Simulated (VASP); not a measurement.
## Which native defect does TiAs form most easily?

Aim: formation energies of the vacancies and antisites of TiAs, in the two limits of its composition. The start is a cell from a database of measured crystal structures.

Calculated with VASP 6.6.1; PBEsol; plane waves and PAW (As, Ti), in the first sound run; inputs show where later runs differ.

This is a report of a sequence of runs, with most program output left out.

The database entry behind the starting cell differs from later determinations by our own check (an axis about 2.0 % long against later determinations), so it need not match the best structure at ambient conditions.

**1. The host crystal**

It takes space group P6_3/mmc (No. 194, hexagonal). The conventional cell has a = 3.650 Å, b = 3.650 Å, c = 12.300 Å, α = 90.00°, β = 90.00°, γ = 120.00°. Nearest to As lie 6 Ti at 2.61 Å. Ti has 6 As at 2.61 Å nearest. Farther neighbours are not listed.

Coordinates:

```
As Ti
1.0
     3.65000    0.00000    0.00000
    -1.82500    3.16099    0.00000
     0.00000    0.00000   12.30000
As Ti
4 4
Direct
  0.66667 0.33333 0.25000
  0.33333 0.66667 0.75000
  0.00000 0.00000 0.50000
  0.00000 0.00000 0.00000
  0.66667 0.33333 0.87500
  0.33333 0.66667 0.37500
  0.66667 0.33333 0.62500
  0.33333 0.66667 0.12500
```

**2. The host at zero pressure**

The later steps need the crystal at this functional's own lattice; a raised cutoff keeps the stress reliable while the cell changes.

The input, INCAR:

```
SYSTEM = TiAs
PREC = Accurate
ENCUT = 350
EDIFF = 1E-06
NELM = 120
ISMEAR = 0
SIGMA = 0.05
LREAL = .FALSE.
ALGO = Normal
GGA = PS
NBANDS = 26
LASPH = .TRUE.
LORBIT = 11
LWAVE = .FALSE.
LCHARG = .FALSE.
KPAR = 8
IBRION = 2
NSW = 40
ISIF = 3
EDIFFG = -0.02
POTIM = 0.4
```

The input, POSCAR:

```
TiAs
1.0
    3.6500000000      0.0000000000      0.0000000000
   -1.8250000000      3.1609927238      0.0000000000
    0.0000000000      0.0000000000     12.3000000000
As Ti
4 4
Direct
    0.6666666667      0.3333333333      0.2500000000
    0.3333333333      0.6666666667      0.7500000000
    0.0000000000      0.0000000000      0.5000000000
    0.0000000000      0.0000000000      0.0000000000
    0.6666666667      0.3333333333      0.8750000000
    0.3333333333      0.6666666667      0.3750000000
    0.6666666667      0.3333333333      0.6250000000
    0.3333333333      0.6666666667      0.1250000000
```

The input, KPOINTS:

```
Automatic mesh
0
Gamma
6 6 2
0 0 0
```

PAW data sets: As and Ti (PBE family, release 64).

Started as:

```sh
> mpirun -np 8 vasp_std
```

Elapsed: 73 s, on 8 MPI ranks of Intel Xeon Platinum 8259CL at 2.50GHz (Skylake/Cascade Lake), shared host; peak memory 2 GiB.

The k-mesh is coarse for a metal. The PAW data sets were made with PBE, which is usual practice but a small mismatch for other functionals. The data set Ti keeps the semicore shell frozen, which is cheaper and a little less accurate. The run keeps the 24 symmetry operations of its start, so it cannot find a distortion of lower symmetry.

The steps of the relaxation:

| step | energy less that of the first step (eV) | largest force (eV/Å) | pressure (GPa) | volume (Å³) |
| --- | --- | --- | --- | --- |
| 1 | 0.0000 | 0.8390 | -6.18 | 141.91 |
| 2 | -0.2248 | 0.9161 | 3.66 | 130.96 |
| 3 | -0.2347 | 0.9246 | 1.78 | 132.71 |
| 4 | -0.3471 | 0.3312 | 1.70 | 132.45 |
| 5 | -0.3594 | 0.0618 | 1.80 | 132.35 |
| 6 | -0.3597 | 0.0145 | 1.82 | 132.33 |
| 7 | -0.3660 | 0.0173 | -1.27 | 135.39 |
| 8 | -0.3706 | 0.0161 | -0.09 | 134.17 |
| 9 | -0.3718 | 0.0132 | -0.04 | 134.15 |
| 10 | -0.3724 | 0.0093 | 0.01 | 134.13 |

| conventional cell, symmetrised | before | after | change |
| --- | --- | --- | --- |
| a (Å) | 3.650 | 3.598 | -1.4 % |
| b (Å) | 3.650 | 3.598 | -1.4 % |
| c (Å) | 12.300 | 11.961 | -2.8 % |
| volume (Å³/atom) | 17.74 | 16.77 | -5.5 % |

The atoms that moved most (Å, as changes of fractional coordinates times the final cell):

| atom | dx | dy | dz | length |
| --- | --- | --- | --- | --- |
| Ti5 | 0.000 | 0.000 | 0.091 | 0.091 |
| Ti6 | 0.000 | 0.000 | 0.091 | 0.091 |
| Ti7 | 0.000 | 0.000 | -0.091 | 0.091 |
| Ti8 | 0.000 | 0.000 | -0.091 | 0.091 |

The relaxed structure:

```xyz
8
Lattice="3.5984 0.0000 0.0000 -1.7992 3.1163 0.0000 0.0000 0.0000 11.9613" Properties=species:S:1:pos:R:3 pbc="T T T"
As    1.7992    1.0388    2.9903
As    0.0000    2.0775    8.9710
As    0.0000    0.0000    5.9806
As    0.0000    0.0000    0.0000
Ti    1.7992    1.0388   10.5574
Ti    0.0000    2.0775    4.5767
Ti    1.7992    1.0388    7.3845
Ti    0.0000    2.0775    1.4039
```

This step gave:

| Quantity | Value |
| --- | --- |
| electronic cycles | 80 |
| electrons | 36 |
| free energy (TOTEN) | -61.3513 eV |
| energy at zero smearing | -61.3495 eV |
| Fermi energy | 5.343 eV |
| metallic | yes |

The run ended after 10 ionic steps, 0.372 eV below its first step, once forces and stress met EDIFFG = -0.02.

**3. Relax the host again, on a new basis**

The volume changed by more than 5 %, so the plane waves of the start no longer fit; a second relaxation removes that error.

INCAR, as its differences from that of step 2:

```diff
@@ -17,3 +17,3 @@
 IBRION = 2
-NSW = 40
+NSW = 30
 ISIF = 3
```

The input, POSCAR:

```
TiAs
1.0
    3.5984022530      0.0000000000      0.0000000000
   -1.7992011265      3.1163077641      0.0000000000
    0.0000000000      0.0000000000     11.9612722151
As Ti
4 4
Direct
    0.6666666667      0.3333333333      0.2500000000
    0.3333333333      0.6666666667      0.7500000000
    0.0000000000      0.0000000000      0.5000000000
    0.0000000000      0.0000000000      0.0000000000
    0.6666666667      0.3333333333      0.8826302581
    0.3333333333      0.6666666667      0.3826302581
    0.6666666667      0.3333333333      0.6173697419
    0.3333333333      0.6666666667      0.1173697419
```

KPOINTS is that of step 2.

Started as:

```sh
> mpirun -np 8 vasp_std
```

The job ended after 12 s (8 MPI ranks; peak memory 1.8 GiB).

Little changed from the start: no atom moved by 0.005 Å and no cell edge by 0.1 %.

Numbers from this step:

```
electronic cycles       : 15
free energy (TOTEN)     : -61.3504 eV
energy at zero smearing : -61.3485 eV
```

The start already met the threshold, so nothing moved.

**4. The perfect supercell**

System of this step: TiAs. Symmetry: P6_3/mmc, No. 194, hexagonal system. The conventional cell has a = 3.598 Å, b = 3.598 Å, c = 11.961 Å, α = 90.00°, β = 90.00°, γ = 120.00°. As has 6 Ti at 2.61 Å nearest. As has 6 Ti at 2.51 Å nearest. Nearest to Ti lie 6 As at 2.51 to 2.61 Å. Farther neighbours are not listed.

The same cell, mesh and cutoff without the defect give the energy to subtract and, in a gapped host, the band edges to count from, so that most errors cancel.

The input, INCAR:

```
SYSTEM = TiAs
PREC = Normal
ENCUT = 300
EDIFF = 1E-05
NELM = 120
ISMEAR = 1
SIGMA = 0.2
LREAL = Auto
ALGO = Fast
GGA = PS
NBANDS = 96
LASPH = .TRUE.
LORBIT = 11
LWAVE = .FALSE.
LCHARG = .FALSE.
KPAR = 4
NCORE = 2
```

The input, POSCAR:

```
TiAs
1.0
    7.1968045060      0.0000000000      0.0000000000
   -3.5984022530      6.2326155282      0.0000000000
    0.0000000000      0.0000000000     11.9612722151
As Ti
16 16
Direct
    0.3333333334      0.1666666666      0.2500000000
    0.3333333334      0.6666666666      0.2500000000
    0.8333333334      0.1666666666      0.2500000000
    0.8333333334      0.6666666666      0.2500000000
    0.1666666666      0.3333333334      0.7500000000
    0.1666666666      0.8333333333      0.7500000000
    0.6666666666      0.3333333334      0.7500000000
    0.6666666666      0.8333333333      0.7500000000
    0.0000000000      0.0000000000      0.5000000000
    0.0000000000      0.5000000000      0.5000000000
    0.5000000000      0.0000000000      0.5000000000
    0.5000000000      0.5000000000      0.5000000000
    0.0000000000      0.0000000000      0.0000000000
    0.0000000000      0.5000000000      0.0000000000
    0.5000000000      0.0000000000      0.0000000000
    0.5000000000      0.5000000000      0.0000000000
    0.3333333334      0.1666666666      0.8826302581
    0.3333333334      0.6666666666      0.8826302581
    0.8333333334      0.1666666666      0.8826302581
    0.8333333334      0.6666666666      0.8826302581
    0.1666666666      0.3333333334      0.3826302581
    0.1666666666      0.8333333333      0.3826302581
    0.6666666666      0.3333333334      0.3826302581
    0.6666666666      0.8333333333      0.3826302581
    0.3333333334      0.1666666666      0.6173697419
    0.3333333334      0.6666666666      0.6173697419
    0.8333333334      0.1666666666      0.6173697419
    0.8333333334      0.6666666666      0.6173697419
    0.1666666666      0.3333333334      0.1173697419
    0.1666666666      0.8333333333      0.1173697419
    0.6666666666      0.3333333334      0.1173697419
    0.6666666666      0.8333333333      0.1173697419
```

The input, KPOINTS:

```
Automatic mesh
0
Gamma
4 4 2
0 0 0
```

Started as:

```sh
> mpirun -np 8 vasp_std
```

It took 54 s on 8 MPI ranks; peak memory 1.7 GiB; 5.7 min of CPU time.

This step gave:

* electronic cycles: 26
* electrons: 144
* free energy (TOTEN): -245.3339 eV
* energy at zero smearing: -245.3230 eV
* Fermi energy: 5.384 eV

Force (size) by element, in eV/Å:

| element | atoms | mean | spread (r.m.s.) | least | largest |
| --- | --- | --- | --- | --- | --- |
| As | 16 | 0.0000 | 0.0000 | 0.0000 | 0.0000 |
| Ti | 16 | 0.0708 | 0.0000 | 0.0708 | 0.0708 |

The atoms with the largest values:

```csv
atom,"x, y, z (Å)",force (eV/Å)
Ti32,"1.80, 5.19, 1.40","0.0000, 0.0000, -0.0708"
Ti30,"-1.80, 5.19, 1.40","0.0000, 0.0000, -0.0708"
Ti29,"0.00, 2.08, 1.40","0.0000, 0.0000, -0.0708"
Ti28,"3.60, 4.16, 7.38","0.0000, 0.0000, -0.0708"
Ti27,"5.40, 1.04, 7.38","0.0000, 0.0000, -0.0708"
Ti26,"0.00, 4.16, 7.38","0.0000, 0.0000, -0.0708"
Ti25,"1.80, 1.04, 7.38","0.0000, 0.0000, -0.0708"
Ti24,"1.80, 5.19, 4.58","0.0000, 0.0000, 0.0708"
```

The host is treated as a metal, as its relaxation found a gap under 0.3 eV or none, and only the neutral defect is run.

**5. Reference As**

This step: PBEsol; plane waves and PAW (As) (VASP 6.6.1).

System of this step: As. Symmetry: R-3m, No. 166, trigonal system. Conventional cell: a = 3.756 Å, b = 3.756 Å, c = 10.544 Å, α = 90.00°, β = 90.00°, γ = 120.00°. Nearest to As lie 3 As at 2.50 Å.

The reference for As is its crystal, relaxed at the cutoff of the large cell.

The input, INCAR:

```
SYSTEM = As
PREC = Normal
ENCUT = 300
EDIFF = 1E-05
NELM = 120
ISMEAR = 0
SIGMA = 0.1
LREAL = Auto
ALGO = Fast
GGA = PS
NBANDS = 11
LORBIT = 11
LWAVE = .FALSE.
LCHARG = .FALSE.
KPAR = 8
IBRION = 2
NSW = 25
ISIF = 3
EDIFFG = -0.02
POTIM = 0.4
```

The input, POSCAR:

```
As
1.0
    3.6782193145     -1.8781913306      0.0000000000
    3.6782193145      1.8781913306      0.0000000000
    2.7191675635      0.0000000000      3.1085410986
As
2
Direct
    0.7740000000      0.7740000000      0.7740000000
    0.2260000000      0.2260000000      0.2260000000
```

The input, KPOINTS:

```
Automatic mesh
0
Gamma
9 9 9
0 0 0
```

Potentials, in the order of the species: As (PBE family, release 64).

Started as:

```sh
> mpirun -np 8 vasp_std
```

Run time: 9 s. Hardware: 8 MPI ranks; peak memory 0.97 GiB; 55 s of CPU time.

The gap is read on the k-mesh alone, so it is an upper bound where the band edges lie off the mesh. The gap is under twice the smearing width, so the edge states are partly filled and the run can't tell a small gap from a semimetal. The run keeps the 12 symmetry operations of its start, so it cannot find a distortion of lower symmetry.

The steps of the relaxation:

```
step  energy less that of the first step (eV)  largest force (eV/Å)  pressure (GPa)  volume (Å³)
   1                                   0.0000                0.4574            0.92        42.95
   2                                  -0.0094                0.0625           -1.16        43.57
   3                                  -0.0094                0.0904           -1.09        43.52
   4                                  -0.0146                0.0320           -0.62        42.99
   5                                  -0.0186                0.0559            0.19        42.05
   6                                  -0.0221                0.0200            0.14        41.90
   7                                  -0.0232                0.0054            0.12        41.77
   8                                  -0.0233                0.0091            0.11        41.75
```

```
conventional cell, symmetrised  before   after  change
                         a (Å)   3.756   3.789  +0.9 %
                         b (Å)   3.756   3.789  +0.9 %
                         c (Å)  10.544  10.073  -4.5 %
              volume (Å³/atom)   21.48   20.87  -2.8 %
```

The atoms that moved most (Å, as changes of fractional coordinates times the final cell):

```csv
atom,dx,dy,dz,length
As1,-0.043,0.000,-0.013,0.044
As2,0.043,0.000,0.013,0.044
```

The relaxed structure:

```xyz
2
Lattice="3.5308 -1.8946 -0.0554 3.5308 1.8946 -0.0554 2.5634 0.0000 3.0803" Properties=species:S:1:pos:R:3 pbc="T T T"
As    7.4072    0.0000    2.2853
As    2.2178    0.0000    0.6842
```

Numbers from this step:

```yaml
electronic_cycles: 38
electrons: 10
free_energy_toten: -10.22 eV
energy_at_zero_smearing: -10.22 eV
fermi_energy: 5.587 eV
metallic: no
gap_on_the_k_mesh: 0.09800 eV
least_direct_gap_on_the_k_mesh: 0.5994 eV
```

The run ended after 8 ionic steps, 0.023 eV below its first step, once forces and stress met EDIFFG = -0.02.

Energy at zero smearing: -10.22325 eV.

**6. Reference Ti**

This step: PBEsol; plane waves and PAW (Ti) (VASP 6.6.1).

System of this step: Ti. The structure is hexagonal, space group P6_3/mmc (No. 194). The conventional cell has a = 2.950 Å, b = 2.950 Å, c = 4.685 Å, α = 90.00°, β = 90.00°, γ = 120.00°. Nearest to Ti lie 12 Ti at 2.90 to 2.95 Å.

The reference for Ti is its crystal, relaxed at the cutoff of the large cell.

INCAR, as its differences from that of step 5:

```diff
@@ -1,2 +1,2 @@
-SYSTEM = As
+SYSTEM = Ti
 PREC = Normal
@@ -5,3 +5,3 @@
 NELM = 120
-ISMEAR = 0
+ISMEAR = 1
 SIGMA = 0.1
@@ -10,3 +10,4 @@
 GGA = PS
-NBANDS = 11
+NBANDS = 10
+LASPH = .TRUE.
 LORBIT = 11
```

The input, POSCAR:

```
Ti
1.0
    2.9500000000      0.0000000000      0.0000000000
   -1.4750000000      2.5547749412      0.0000000000
    0.0000000000      0.0000000000      4.6846000000
Ti
2
Direct
    0.0000000000      0.0000000000      0.0000000000
    0.3333333333      0.6666666667      0.5000000000
```

The input, KPOINTS:

```
Automatic mesh
0
Gamma
10 10 6
0 0 0
```

Potentials, in the order of the species: Ti (PBE family, release 64).

Started as:

```sh
> mpirun -np 8 vasp_std
```

The job ended after 9 s (8 MPI ranks; peak memory 0.84 GiB; 55 s of CPU time).

The steps of the relaxation:

```
step  energy less that of the first step (eV)  largest force (eV/Å)  pressure (GPa)  volume (Å³)
   1                                   0.0000                0.0000           -7.21        35.31
   2                                  -0.0433                0.0000            3.69        32.16
   3                                  -0.0533                0.0000            0.02        33.06
   4                                  -0.0533                0.0000           -0.14        33.10
   5                                  -0.0536                0.0000           -0.13        33.10
   6                                  -0.0539                0.0000           -0.10        33.09
```

```csv
"conventional cell, symmetrised",before,after,change
a (Å),2.950,2.899,-1.7 %
b (Å),2.950,2.899,-1.7 %
c (Å),4.685,4.545,-3.0 %
volume (Å³/atom),17.65,16.55,-6.3 %
```

Final coordinates:

```cif
data_structure
_symmetry_space_group_name_H-M 'P 1'
_symmetry_Int_Tables_number 1
_cell_length_a 2.8995
_cell_length_b 2.8995
_cell_length_c 4.5449
_cell_angle_alpha 90.000
_cell_angle_beta 90.000
_cell_angle_gamma 120.000
_cell_volume 33.09
loop_
_atom_site_label
_atom_site_type_symbol
_atom_site_fract_x
_atom_site_fract_y
_atom_site_fract_z
_atom_site_occupancy
Ti1 Ti 0.00000 0.00000 0.00000 1
Ti2 Ti 0.33333 0.66667 0.50000 1
```

Numbers from this step:

```yaml
electronic_cycles: 36
electrons: 8
free_energy_toten: -16.56 eV
energy_at_zero_smearing: -16.56 eV
fermi_energy: 3.224 eV
metallic: yes
```

The run ended after 6 ionic steps, 0.054 eV below its first step, once forces and stress met EDIFFG = -0.02.

Energy at zero smearing: -16.56426 eV.

(Part 1 of 3 ends here.)

[Lines on the potential files, build, host, timing and source positions are cut from VASP's logs without a mark.]

[Logs are printed without paths, hosts, clocks, repeated set-up lines and the standing remarks that a program may print on its own settings, such as how far it seeks lower states.]

[Hosts, paths, dates, database ids (printed as entryN), source tags and the programs' standing remarks are cut or masked in the printed files.]

[Runs that stopped without an error message from VASP are left out.]

[In band tables of VASP the shares of atoms and orbitals are scaled to a sum of 1 inside the atoms' spheres.]
